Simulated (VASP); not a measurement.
# SnAs (Fm-3m) in VASP: single point with PBEsol

Aim: the single point of SnAs with PBEsol.

All numbers are computed with VASP 6.6.1; they aren't measurements. Logs are shortened: lines on timing, memory, paths and dates and some standing lists are left out, and cuts for length are marked.

**1. The cell of the first run**

Symmetry: Fm-3m, No. 225, cubic system. The conventional cell has a = 5.681 Å, b = 5.681 Å, c = 5.681 Å, α = 90.00°, β = 90.00°, γ = 90.00°. Sn (site symmetry m-3m) has 6 As at 2.84 Å within 3.7 Å. Within 3.7 Å of As (site symmetry m-3m) lie 6 Sn at 2.84 Å.

**2. Single point, PBEsol**

File POSCAR:

```
SnAs
1.0
    0.0000000000      2.8405000000      2.8405000000
    2.8405000000      0.0000000000      2.8405000000
    2.8405000000      2.8405000000      0.0000000000
Sn As
1 1
Direct
    0.0000000000      0.0000000000      0.0000000000
    0.5000000000      0.5000000000      0.5000000000
```

File INCAR.step1:

```
SYSTEM = SnAs
  ALGO = Normal
  EDIFF = 1E-6
  ENCUT = 400
  GGA = PS
  GGA_COMPAT = .False.
  ISIF = 2
  ISMEAR = 0
  LASPH = .True.
  LCHARG = .True.
  LORBIT = 11
  LREAL = .False.
  LWAVE = .False.
  NBANDS = 16
  NEDOS = 2001
  NELM = 120
  PREC = Accurate
  SIGMA = 0.1
```

File KPOINTS.step1:

```
k-points
0
Gamma
  12 12 12
  0 0 0
```

File INCAR.step2:

```
SYSTEM = SnAs
  ALGO = Normal
  EDIFF = 1E-6
  ENCUT = 400
  GGA = PS
  GGA_COMPAT = .False.
  ICHARG = 11
  ISIF = 2
  ISMEAR = -5
  LASPH = .True.
  LCHARG = .False.
  LORBIT = 11
  LREAL = .False.
  LWAVE = .False.
  NBANDS = 16
  NEDOS = 1001
  NELM = 120
  PREC = Accurate
  SIGMA = 0.1
```

File KPOINTS.step2:

```
k-points
0
Gamma
  18 18 18
  0 0 0
```

Potentials or basis: VASP PAW PBE potentials, release 64 (Sn_d, As).

Launch:

```
> cat potpaw_PBE.64/Sn_d/POTCAR potpaw_PBE.64/As/POTCAR > POTCAR
> cp INCAR.step1 INCAR
> cp KPOINTS.step1 KPOINTS
> mpirun -np 1 vasp_std > vasp.out
> cp INCAR.step2 INCAR
> cp KPOINTS.step2 KPOINTS
> mpirun -np 1 vasp_std > vasp.out
```

OUTCAR:

```text
SYSTEM = SnAs
   EDIFF = 1E-6
   ENCUT = 400
   GGA = PS
   ICHARG = 11
   ISIF = 2
   ISMEAR = -5
   LASPH = .True.
   LORBIT = 11
   LREAL = .False.
   NELM = 120
   PREC = Accurate

 ion  position               nearest neighbor table
   1  0.000  0.000  0.000-   2 2.84   2 2.84   2 2.84   2 2.84   2 2.84   2 2.84
   2  0.500  0.500  0.500-   1 2.84   1 2.84   1 2.84   1 2.84   1 2.84   1 2.84

  LATTYP: Found a face centered cubic cell.
 ALAT       =     5.6810000000

  Lattice vectors:

 A1 = (   0.0000000000,   2.8405000000,   2.8405000000)
 A2 = (   2.8405000000,   0.0000000000,   2.8405000000)
 A3 = (   2.8405000000,   2.8405000000,   0.0000000000)

Analysis of symmetry for initial positions (statically):
=====================================================================
 Subroutine PRICEL returns:
 Original cell was already a primitive cell.

 Routine SETGRP: Setting up the symmetry group for a
 face centered cubic supercell.

 Subroutine GETGRP returns: Found 48 space group operations
 (whereof 48 operations were pure point group operations)
 out of a pool of 48 trial point group operations.

The static configuration has the point symmetry O_h .

Analysis of symmetry for dynamics (positions and initial velocities):
=====================================================================
 Subroutine PRICEL returns:
 Original cell was already a primitive cell.

 Routine SETGRP: Setting up the symmetry group for a
 face centered cubic supercell.

 Subroutine GETGRP returns: Found 48 space group operations
 (whereof 48 operations were pure point group operations)
 out of a pool of 48 trial point group operations.

The dynamic configuration has the point symmetry O_h .

 Subroutine INISYM returns: Found 48 space group operations
 (whereof 48 operations are pure point group operations),
 and found     1 'primitive' translations

----------------------------------------------------------------------------------------

                                     Primitive cell

  volume of cell :      45.8368

  direct lattice vectors                    reciprocal lattice vectors
     0.000000000  2.840500000  2.840500000    -0.176025348  0.176025348  0.176025348
     2.840500000  0.000000000  2.840500000     0.176025348 -0.176025348  0.176025348
     2.840500000  2.840500000  0.000000000     0.176025348  0.176025348 -0.176025348

  length of vectors
     4.017073624  4.017073624  4.017073624     0.304884846  0.304884846  0.304884846

  position of ions in fractional coordinates (direct lattice)
     0.000000000  0.000000000  0.000000000
     0.500000000  0.500000000  0.500000000

  ion indices of the primitive-cell ions
   primitive index   ion index
                 1           1
                 2           2

----------------------------------------------------------------------------------------

 KPOINTS: k-points

Automatic generation of k-mesh.
 Grid dimensions read from file:
 generate k-points for:   18   18   18

 Generating k-lattice:

  Cartesian coordinates                     Fractional coordinates (reciprocal lattice)
    -0.009779186  0.009779186  0.009779186     0.055555556  0.000000000  0.000000000
     0.009779186 -0.009779186  0.009779186     0.000000000  0.055555556  0.000000000
     0.009779186  0.009779186 -0.009779186     0.000000000  0.000000000  0.055555556

  Length of vectors
     0.016938047  0.016938047  0.016938047

  Shift w.r.t. Gamma in fractional coordinates (k-lattice)
     0.000000000  0.000000000  0.000000000

 TETIRR: Found    806 inequivalent tetrahedra from    34992

 Subroutine IBZKPT returns following result:
 ===========================================

 Found    195 irreducible k-points:

 Following reciprocal coordinates:
            Coordinates               Weight
  0.000000  0.000000  0.000000      1.000000
  0.055556  0.000000  0.000000      8.000000
  0.111111  0.000000  0.000000      8.000000
  0.166667  0.000000  0.000000      8.000000
  0.222222  0.000000  0.000000      8.000000
  0.277778  0.000000  0.000000      8.000000
[... 16 lines left out ...]
 -0.277778  0.055556  0.000000     24.000000
 -0.222222  0.055556  0.000000     24.000000
 [... further k-points ...]
   k-points           NKPTS =    195   k-points in BZ     NKDIM =    195   number of bands    NBANDS=     16
   number of dos      NEDOS =   1001   number of ions     NIONS =      2
   total plane-waves  NPLWV =  21952
   dimension x,y,z NGX =    28 NGY =   28 NGZ =   28
   dimension x,y,z NGXF=    56 NGYF=   56 NGZF=   56
   ions per type =               1   1
   NGX,Y,Z   is equivalent  to a cutoff of  11.59, 11.59, 11.59 a.u.
   NGXF,Y,Z  is equivalent  to a cutoff of  23.18, 23.18, 23.18 a.u.
 SYSTEM =  SnAs
   PREC   = accura    normal or accurate (medium, high low for compatibility)
   ISTART =      0    job   : 0-new  1-cont  2-samecut
   ICHARG =     11    charge: 1-file 2-atom 10-const
   ISPIN  =      1    spin polarized calculation?
   LNONCOLLINEAR =      F non collinear calculations
   LSORBIT =      F    spin-orbit coupling
   LASPH  =      T    aspherical Exc in radial PAW
   ENCUT  =  400.0 eV  29.40 Ry    5.42 a.u.   6.55  6.55  6.55*2*pi/ulx,y,z
   NELM   =    120;   NELMIN=  2; NELMDL=  0     # of ELM steps
   EDIFF  = 0.1E-05   stopping-criterion for ELM
   LREAL  =      F    real-space projection
   EDIFFG = 0.1E-04   stopping-criterion for IOM
   NSW    =      0    number of steps for IOM
   IBRION =     -1    ionic relax: 0-MD 1-quasi-New 2-CG
   NFREE  =      0    steps in history (QN), initial steepest desc. (CG)
   ISIF   =      2    stress and relaxation
   ISYM   =      2    0-nonsym 1-usesym 2-fastsym
   POTIM  = 0.5000    time-step for ionic-motion
   TEBEG  =    0.0;   TEEND  =   0.0 temperature during run
   PSTRESS=    0.0 pullay stress
   NELECT =      19.0000    total number of electrons
   NUPDOWN=      -1.0000    fix difference up-down
   EMIN   =  10.00;   EMAX   =-10.00  energy-range for DOS
   EFERMI =   0.00;   METHOD = LEGACY
   ISMEAR =    -5;   SIGMA  =   0.10  broadening in eV -4-tet -1-fermi 0-gaus
   EFERMI_NEDOS =   21; number of points for ismear=-14 and -15
   IALGO  =     38    algorithm
   IMIX   =      4    mixing-type and parameters
     AMIX     =   0.40;   BMIX     =  1.00
     AMIX_MAG =   1.60;   BMIX_MAG =  1.00
  volume/ion in A,a.u.               =      22.92       154.66
  Fermi-wavevector in a.u.,A,eV,Ry     =   1.220641  2.306677 20.272193  1.489964
  Thomas-Fermi vector in A             =   2.355851
   LORBIT       =     11    0 simple, 1 ext, 2 COOP (PROOUT), +10 PAW based schemes
   GGA     = PS    functional components
   LHFCALC =     F    Hartree Fock is set to
   AEXX    =    0.0000 exact exchange contribution
   IVDW    =     0    specifies the selected vdW correction
   LEPSILON=     F    determine dielectric tensor
   LRPA    =     F    only Hartree local field effects (RPA)
 non-spin polarized calculation
 Fermi weights with tetrahedron method with Bloechl corrections
  energy-cutoff  :      400.00
  volume of cell :       45.84
 maximum number of plane-waves:       869
 NGX is ok and might be reduce to    28

 number of electron      18.9999994 magnetization

 Free energy of the ion-electron system (eV)
  ---------------------------------------------------
  ext. energy  EPLUGINS =         0.00000000
  ---------------------------------------------------
  free energy    TOTEN  =        -9.53767735 eV

  energy without entropy =       -9.53767735  energy(sigma->0) =       -9.53767735

 E-fermi :   7.2086     XC(G=0): -10.5660

 val. band max:        7.2030972480   @ k =  -0.4444   0.2778   0.1111
 cond. band min:       7.1661698992   @ k =  -0.3889   0.1667   0.0000
 fundamental gap:     -0.0369273488
 Fermi energy:         7.2085664879

 k-point     1 :       0.0000    0.0000    0.0000
  band No.  band energies     occupation
      1     -14.2906      2.00000
      2     -14.2906      2.00000
      3     -14.2746      2.00000
      4     -14.2746      2.00000
      5     -14.2746      2.00000
      6      -6.1823      2.00000
[... 8 lines left out ...]
     15      13.1790      0.00000
     16      13.1790      0.00000

 k-point     2 :       0.0556    0.0000    0.0000
  band No.  band energies     occupation
      1     -14.2909      2.00000
      2     -14.2909      2.00000
      3     -14.2744      2.00000
      4     -14.2740      2.00000
      5     -14.2740      2.00000
      6      -6.1443      2.00000
[... 8 lines left out ...]
     15      13.2919      0.00000
     16      13.2919      0.00000

 k-point     3 :       0.1111    0.0000    0.0000
  band No.  band energies     occupation
      1     -14.2919      2.00000
      2     -14.2919      2.00000
      3     -14.2741      2.00000
      4     -14.2722      2.00000
      5     -14.2722      2.00000
      6      -6.0306      2.00000
[... 8 lines left out ...]
     15      13.5463      0.00000
     16      13.5463      0.00000

 k-point     4 :       0.1667    0.0000    0.0000
  band No.  band energies     occupation
      1     -14.2938      2.00000
      2     -14.2938      2.00000
      3     -14.2736      2.00000
      4     -14.2691      2.00000
      5     -14.2691      2.00000
      6      -5.8429      2.00000
[... 8 lines left out ...]
     15      13.9332      0.00000
     16      13.9332      0.00000

 k-point     5 :       0.2222    0.0000    0.0000
  band No.  band energies     occupation
      1     -14.2964      2.00000
      2     -14.2964      2.00000
      3     -14.2731      2.00000
      4     -14.2652      2.00000
      5     -14.2652      2.00000
      6      -5.5850      2.00000
[... 8 lines left out ...]
     15      14.4525      0.00000
     16      14.4525      0.00000

 k-point     6 :       0.2778    0.0000    0.0000
  band No.  band energies     occupation
      1     -14.2993      2.00000
      2     -14.2993      2.00000
      3     -14.2725      2.00000
      4     -14.2608      2.00000
      5     -14.2608      2.00000
      6      -5.2636      2.00000
[... 8 lines left out ...]
     15      15.0955      0.00000
     16      15.0955      0.00000
[... 267 lines left out ...]
 k-point    21 :      -0.3889    0.0556    0.0000
  band No.  band energies     occupation
      1     -14.3052      2.00000
      2     -14.3049      2.00000
      3     -14.2711      2.00000
      4     -14.2530      2.00000
      5     -14.2519      2.00000
      6      -4.3490      2.00000
[... 8 lines left out ...]
     15      16.5237      0.00000
     16      17.8690      0.00000

 k-point    22 :      -0.3333    0.0556    0.0000
  band No.  band energies     occupation
      1     -14.3037      2.00000
      2     -14.3023      2.00000
      3     -14.2716      2.00000
      4     -14.2564      2.00000
      5     -14.2544      2.00000
      6      -4.7315      2.00000
[... 8 lines left out ...]
     15      15.6698      0.00000
     16      16.9766      0.00000

 k-point    23 :      -0.2778    0.0556    0.0000
  band No.  band energies     occupation
      1     -14.3015      2.00000
      2     -14.2993      2.00000
      3     -14.2722      2.00000
      4     -14.2605      2.00000
      5     -14.2579      2.00000
      6      -5.1124      2.00000
[... 8 lines left out ...]
     15      14.9210      0.00000
     16      16.1360      0.00000

 k-point    24 :      -0.2222    0.0556    0.0000
  band No.  band energies     occupation
      1     -14.2989      2.00000
      2     -14.2962      2.00000
      3     -14.2729      2.00000
      4     -14.2648      2.00000
      5     -14.2620      2.00000
      6      -5.4516      2.00000
[... 8 lines left out ...]
     15      14.2946      0.00000
     16      15.3830      0.00000

 [... further k-points ...]

------------------------ aborting loop because EDIFF is reached ----------------------------------------

  FORCE on cell =-STRESS in cart. coord.  units (eV):
  Direction    XX          YY          ZZ          XY          YZ          ZX
  --------------------------------------------------------------------------------------
  -------------------------------------------------------------------------------------
  Total        0.4615612      0.4615612      0.4615612      0.0000000      0.0000000      0.0000000
  in kB       16.1333834     16.1333834     16.1333834      0.0000000      0.0000000      0.0000000
  external PRESSURE =      16.1333834 kB  Pullay stress =       0.0000000 kB

 VOLUME and BASIS-vectors are now :
 -----------------------------------------------------------------------------
  energy-cutoff  :      400.00
  volume of cell :       45.84
      direct lattice vectors                 reciprocal lattice vectors
     0.000000000  2.840500000  2.840500000    -0.176025348  0.176025348  0.176025348
     2.840500000  0.000000000  2.840500000     0.176025348 -0.176025348  0.176025348
     2.840500000  2.840500000  0.000000000     0.176025348  0.176025348 -0.176025348

 POSITION                                       TOTAL-FORCE (eV/Angst)
 -----------------------------------------------------------------------------------
      0.00000      0.00000      0.00000         0.000000      0.000000     -0.000000
      2.84050      2.84050      2.84050         0.000000      0.000000      0.000000
 -----------------------------------------------------------------------------------
    total drift:                               -0.000000      0.000000      0.000000

  FREE ENERGIE OF THE ION-ELECTRON SYSTEM (eV)
  ---------------------------------------------------
  free  energy   TOTEN  =        -9.5376773530 eV

  energy  without entropy=       -9.5376773530  energy(sigma->0) =       -9.53767735

 total charge

# of ion       s       p       d       tot
------------------------------------------
    1        1.223   0.966  10.021  12.210
    2        1.266   1.451   0.036   2.753
--------------------------------------------------
tot          2.490   2.417  10.057  14.963
```

It took 54 s on 1 thread of Intel Xeon 8481C, shared host; peak memory 0.23 GiB.

What came out:

```yaml
Valence_electrons_inside_the_program's_atomic_spheres: Sn 12.21; As 2.75
```

Caveat: the PAW data sets were made with another functional, which shifts forces and pressure a little; spin-orbit coupling is left out, which moves the levels of the heavy elements; an odd number of electrons without spin polarisation forces a metal; a magnetic or distorted state may lie lower.
